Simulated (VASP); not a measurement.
# Sr2CuO3 (Immm) in VASP: electric field gradients with PBEsol+U

Aim: the electric field gradients of Sr2CuO3 with PBEsol+U.

Everything below comes from runs of VASP 6.6.1. Logs are shortened: lines on timing, memory, paths and dates and some standing lists are left out, and cuts for length are marked.

## Step 1: The cell of the first run

The structure is orthorhombic, space group Immm (No. 71). Conventional cell: a = 3.485 Å, b = 3.912 Å, c = 12.688 Å, α = 90.00°, β = 90.00°, γ = 90.00°. Sr (site symmetry mm2) has 7 O at 2.51 to 2.62 Å and 4 Cu at 3.21 Å within 3.3 Å. Within 2.6 Å of Cu (site symmetry mmm) lie 4 O at 1.96 to 1.98 Å. O (site symmetry mmm) has 2 Cu at 1.96 Å and 4 Sr at 2.55 Å within 2.6 Å. Within 2.6 Å of O (site symmetry mm2) lie 1 Cu at 1.98 Å and 1 Sr at 2.51 Å.

## Step 2: Electric field gradients, PBEsol+U, collinear spin, ferromagnetic start

Input file INCAR:

```
SYSTEM = Sr2CuO3
PREC = Accurate ; ENCUT = 520
EDIFF = 1E-8 ; ISMEAR = -1
SIGMA = 0.02 ; LREAL = .FALSE.
LASPH = .TRUE. ; NELM = 150
ALGO = Normal ; ISIF = 2
LWAVE = .FALSE. ; LCHARG = .FALSE.
ISPIN = 2 ; MAGMOM = 0 0 0 0 1 1 0 0 0 0 0 0
LORBIT = 11 ; LMAXMIX = 4
LDAU = .TRUE. ; LDAUTYPE = 2
LDAUL = -1 2 -1 ; LDAUU = 0 6 0
LDAUJ = 0 0 0 ; LDAUPRINT = 1
GGA = PS ; LEFG = .TRUE.
NBANDS = 65 ; KPAR = 4
```

Input file KPOINTS:

```
Automatic mesh
0
G
  4 6 6
  0 0 0
```

Input file POSCAR:

```
Sr2CuO3
1.0
    6.9700000000      0.0000000000      0.0000000000
    0.0000000000     -3.9120000000      0.0000000000
   -1.7425000000      1.9560000000     -6.3440000000
Sr Cu O
4 2 6
Direct
    0.3232588923      0.1465101784      0.2930203568
    0.8232588923      0.1465101784      0.2930203568
    0.1767411077      0.8534898216      0.7069796432
    0.6767411077      0.8534898216      0.7069796432
    0.0000000000      0.5000000000      0.0000000000
    0.5000000000      0.5000000000      0.0000000000
    0.0000000000      0.0000000000      0.0000000000
    0.5000000000      0.0000000000      0.0000000000
    0.4220663095      0.3441520647      0.6883041294
    0.9220663095      0.3441520647      0.6883041294
    0.0779336905      0.6558479353      0.3116958706
    0.5779336905      0.6558479353      0.3116958706
```

Potentials or basis: VASP PAW PBE potentials, release 64 (Sr_sv, Cu, O).

The run is started by

```console
$ cat potpaw_PBE.64/Sr_sv/POTCAR potpaw_PBE.64/Cu/POTCAR potpaw_PBE.64/O/POTCAR > POTCAR
$ mpirun -np 4 vasp_std > vasp.out
```

OUTCAR:

```text
SYSTEM = Sr2CuO3
   PREC = Accurate
   ENCUT = 520
   EDIFF = 1E-8
   ISMEAR = -1
   LREAL = .FALSE.
   LASPH = .TRUE.
   NELM = 150
   ISIF = 2
   ISPIN = 2
   LORBIT = 11
   GGA = PS

 ion  position               nearest neighbor table
   1  0.323  0.147  0.293-   9 2.51   8 2.55   7 2.55  11 2.62  11 2.62  12 2.62  12 2.62   6 3.21
                             6 3.21   5 3.21   5 3.21   2 3.48   2 3.48   4 3.71   4 3.71   3 3.71
   2  0.823  0.147  0.293-  10 2.51   7 2.55   8 2.55  12 2.62  12 2.62  11 2.62  11 2.62   5 3.21
                             5 3.21   6 3.21   6 3.21   1 3.48   1 3.48   3 3.71   3 3.71   4 3.71
   3  0.177  0.853  0.707-  11 2.51   7 2.55   8 2.55   9 2.62   9 2.62  10 2.62  10 2.62   5 3.21
                             5 3.21   6 3.21   6 3.21   4 3.48   4 3.48   2 3.71   2 3.71   1 3.71
   4  0.677  0.853  0.707-  12 2.51   8 2.55   7 2.55  10 2.62  10 2.62   9 2.62   9 2.62   6 3.21
                             6 3.21   5 3.21   5 3.21   3 3.48   3 3.48   1 3.71   1 3.71   2 3.71
   5  0.000  0.500  0.000-   7 1.96   7 1.96  11 1.98  10 1.98   2 3.21   3 3.21   3 3.21   2 3.21
                             4 3.21   1 3.21   4 3.21   1 3.21
   6  0.500  0.500  0.000-   8 1.96   8 1.96  12 1.98   9 1.98   1 3.21   4 3.21   4 3.21   1 3.21
                             2 3.21   3 3.21   2 3.21   3 3.21
   7  0.000  0.000  0.000-   5 1.96   5 1.96   2 2.55   3 2.55   1 2.55   4 2.55
   8  0.500  0.000  0.000-   6 1.96   6 1.96   1 2.55   4 2.55   3 2.55   2 2.55
   9  0.422  0.344  0.688-   6 1.98   1 2.51   3 2.62   3 2.62   4 2.62   4 2.62
  10  0.922  0.344  0.688-   5 1.98   2 2.51   4 2.62   4 2.62   3 2.62   3 2.62
  11  0.078  0.656  0.312-   5 1.98   3 2.51   1 2.62   1 2.62   2 2.62   2 2.62
  12  0.578  0.656  0.312-   6 1.98   4 2.51   2 2.62   2 2.62   1 2.62   1 2.62

  LATTYP: Found a base centered monoclinic cell.
 ALAT       =    13.1579089904
 B/A-ratio  =     0.2973116779
 C/A-ratio  =     0.5297194262
 COS(beta)  =    -0.2648597131

  Lattice vectors:

 A1 = (  -1.7425000000,  -1.9560000000,  -6.3440000000)
 A2 = (  -1.7425000000,   1.9560000000,  -6.3440000000)
 A3 = (   6.9700000000,   0.0000000000,   0.0000000000)

Analysis of symmetry for initial positions (statically):
=====================================================================
 Subroutine PRICEL returns following result:

  LATTYP: Found a body centered orthorhombic cell.
 ALAT       =     3.4850000000
 B/A-ratio  =     1.1225251076
 C/A-ratio  =     3.6407460545
[... 12 lines left out ...]
 Subroutine GETGRP returns: Found  4 space group operations
 (whereof  4 operations were pure point group operations)
 out of a pool of  4 trial point group operations.

The static configuration has the point symmetry C_2h.

Analysis of symmetry for dynamics (positions and initial velocities):
=====================================================================
 Subroutine PRICEL returns following result:

  LATTYP: Found a body centered orthorhombic cell.
 ALAT       =     3.4850000000
 B/A-ratio  =     1.1225251076
 C/A-ratio  =     3.6407460545
[... 12 lines left out ...]
 Subroutine GETGRP returns: Found  4 space group operations
 (whereof  4 operations were pure point group operations)
 out of a pool of  4 trial point group operations.

[... 3387 lines left out ...]
   1     -16.936     8.068     8.869    -0.000    -0.011    -0.000
   2     -16.936     8.068     8.869    -0.000    -0.011    -0.000
   3     -16.936     8.068     8.869    -0.000    -0.011    -0.000
   4     -16.936     8.068     8.869    -0.000    -0.011    -0.000
   5     -70.556    43.160    27.397    -0.000     0.000    -0.002
   6     -70.556    43.160    27.397    -0.000     0.000    -0.002
   7     -17.971    97.146   -79.175    -0.000    -0.003     0.003
   8     -17.971    97.146   -79.175    -0.000    -0.003     0.003
   9     -16.415   -40.901    57.316     0.000     0.001    -0.001
  10     -16.415   -40.901    57.316     0.000     0.001    -0.001
  11     -16.415   -40.901    57.316     0.000     0.001    -0.001
  12     -16.415   -40.901    57.316     0.000     0.001    -0.001
---------------------------------------------------------------------

 Electric field gradients after diagonalization (V/A^2)
 (convention: |V_zz| > |V_xx| > |V_yy|)
----------------------------------------------------------------------
 ion       V_xx      V_yy      V_zz     asymmetry (V_yy - V_xx)/ V_zz
----------------------------------------------------------------------
   1       8.869     8.068   -16.936       0.047
   2       8.869     8.068   -16.936       0.047
   3       8.869     8.068   -16.936       0.047
   4       8.869     8.068   -16.936       0.047
   5      43.160    27.397   -70.556       0.223
   6      43.160    27.397   -70.556       0.223
   7     -79.175   -17.971    97.146       0.630
   8     -79.175   -17.971    97.146       0.630
   9     -40.901   -16.415    57.316       0.427
  10     -40.901   -16.415    57.316       0.427
  11     -40.901   -16.415    57.316       0.427
  12     -40.901   -16.415    57.316       0.427
----------------------------------------------------------------------

           NMR quadrupolar parameters

 Cq : quadrupolar parameter    Cq=e*Q*V_zz/h
 eta: asymmetry parameters     (V_yy - V_xx)/ V_zz
 Q  : nuclear electric quadrupole moment in mb (millibarn)
----------------------------------------------------------------------
 ion       Cq(MHz)       eta       Q (mb)
----------------------------------------------------------------------
   1      -0.041       0.047       1.000
   2      -0.041       0.047       1.000
   3      -0.041       0.047       1.000
   4      -0.041       0.047       1.000
   5      -0.171       0.223       1.000
   6      -0.171       0.223       1.000
   7       0.235       0.630       1.000
   8       0.235       0.630       1.000
   9       0.139       0.427       1.000
  10       0.139       0.427       1.000
  11       0.139       0.427       1.000
  12       0.139       0.427       1.000
----------------------------------------------------------------------

 total charge

# of ion       s       p       d       tot
------------------------------------------
    1        2.011   5.779   0.261   8.051
    2        2.011   5.779   0.261   8.051
    3        2.011   5.779   0.261   8.051
    4        2.011   5.779   0.261   8.051
    5        0.400   0.416   9.163   9.979
    6        0.400   0.416   9.163   9.979
    7        1.546   3.442   0.000   4.988
    8        1.546   3.442   0.000   4.988
    9        1.550   3.398   0.000   4.948
   10        1.550   3.398   0.000   4.948
   11        1.550   3.398   0.000   4.948
   12        1.550   3.398   0.000   4.948
--------------------------------------------------
tot         18.137  44.425  19.370  81.933

 magnetization (x)

# of ion       s       p       d       tot
------------------------------------------
    1        0.000   0.001   0.000   0.001
    2        0.000   0.001   0.000   0.001
    3        0.000   0.001   0.000   0.001
    4        0.000   0.001   0.000   0.001
    5        0.006   0.006   0.627   0.639
    6        0.006   0.006   0.627   0.639
    7        0.012   0.120   0.000   0.132
    8        0.012   0.120   0.000   0.132
    9        0.004   0.086   0.000   0.090
   10        0.004   0.086   0.000   0.090
   11        0.004   0.086   0.000   0.090
   12        0.004   0.086   0.000   0.090
--------------------------------------------------
tot          0.052   0.602   1.254   1.908
```

OSZICAR:

```text
N       E                     dE             d eps       ncg     rms          rms(c)
DAV:   1     0.117163549983E+04    0.11716E+04   -0.44359E+04 12220   0.173E+03
DAV:   2     0.103442219211E+03   -0.10682E+04   -0.97691E+03 13366   0.470E+02
DAV:   3    -0.677357647971E+02   -0.17118E+03   -0.16303E+03 15099   0.186E+02
[... 16 lines left out ...]
DAV:  20    -0.690191219876E+02    0.61920E-07   -0.45770E-07 20696   0.657E-03    0.105E-03
DAV:  21    -0.690191220306E+02   -0.42990E-07   -0.60761E-08 15592   0.257E-03    0.496E-04
DAV:  22    -0.690191220670E+02   -0.36376E-07   -0.80235E-09  8920   0.103E-03    0.226E-04
DAV:  23    -0.690191220841E+02   -0.17157E-07   -0.49358E-09  8776   0.659E-04    0.165E-04
DAV:  24    -0.690191220867E+02   -0.25848E-08   -0.39171E-09  9376   0.446E-04
   1 F= -.69019122E+02 E0= -.69018759E+02  d E =-.725836E-03  mag=     1.9896
```

Run time: 14 min. Hardware: 4 MPI ranks of Intel Xeon Platinum 8259CL at 2.50GHz (Skylake/Cascade Lake), shared host; peak memory 0.87 GiB.

Results:

```yaml
Free_energy: -69.0191 eV
Pressure: -1.5 GPa
Largest_force: 0.288 eV/Å
Band_gap_on_the_k_mesh: 0.05 eV
Net_moment: 1.99 μB per cell
Site_moments: Sr +0.00; Cu +0.64; O +0.13, +0.09 μB
Valence_electrons_inside_the_program's_atomic_spheres: Sr 8.05; Cu 9.98; O 4.99, 4.95
```

Forces on the atoms (eV/Å):
```
Sr   0.000  0.000 -0.288
Sr   0.000  0.000 -0.288
Sr   0.000  0.000  0.288
Sr   0.000  0.000  0.288
Cu   0.000  0.000  0.000
Cu   0.000  0.000  0.000
O    0.000  0.000  0.000
O    0.000  0.000  0.000
O    0.000  0.000 -0.243
O    0.000  0.000 -0.243
O    0.000  0.000  0.243
O    0.000  0.000  0.243
```

Electric field gradients, principal values (V/Å²):
```
atom    least   middle  greatest (by size)
1 Sr    8.068    8.869             -16.936
2 Sr    8.068    8.869             -16.936
3 Sr    8.068    8.869             -16.936
4 Sr    8.068    8.869             -16.936
5 Cu   27.397   43.160             -70.556
6 Cu   27.397   43.160             -70.556
 7 O  -17.971  -79.175              97.146
 8 O  -17.971  -79.175              97.146
 9 O  -16.415  -40.901              57.316
10 O  -16.415  -40.901              57.316
11 O  -16.415  -40.901              57.316
12 O  -16.415  -40.901              57.316
```

Eigenvalues of the final occupation matrices:
| site | spin | trace | eigenvalues |
| --- | --- | --- | --- |
| site 5 d | 1 | 4.91 | 0.95 0.97 0.97 0.98 1.03 |
| site 5 d | 2 | 4.28 | 0.42 0.94 0.97 0.97 0.98 |
| site 6 d | 1 | 4.91 | 0.95 0.97 0.97 0.98 1.03 |
| site 6 d | 2 | 4.28 | 0.42 0.94 0.97 0.97 0.98 |

Caveat: without QUAD_EFG the Cq values of the log hold for a quadrupole moment of 1 mb, not for the nuclei; the PAW data sets were made with another functional, which shifts forces and pressure a little.
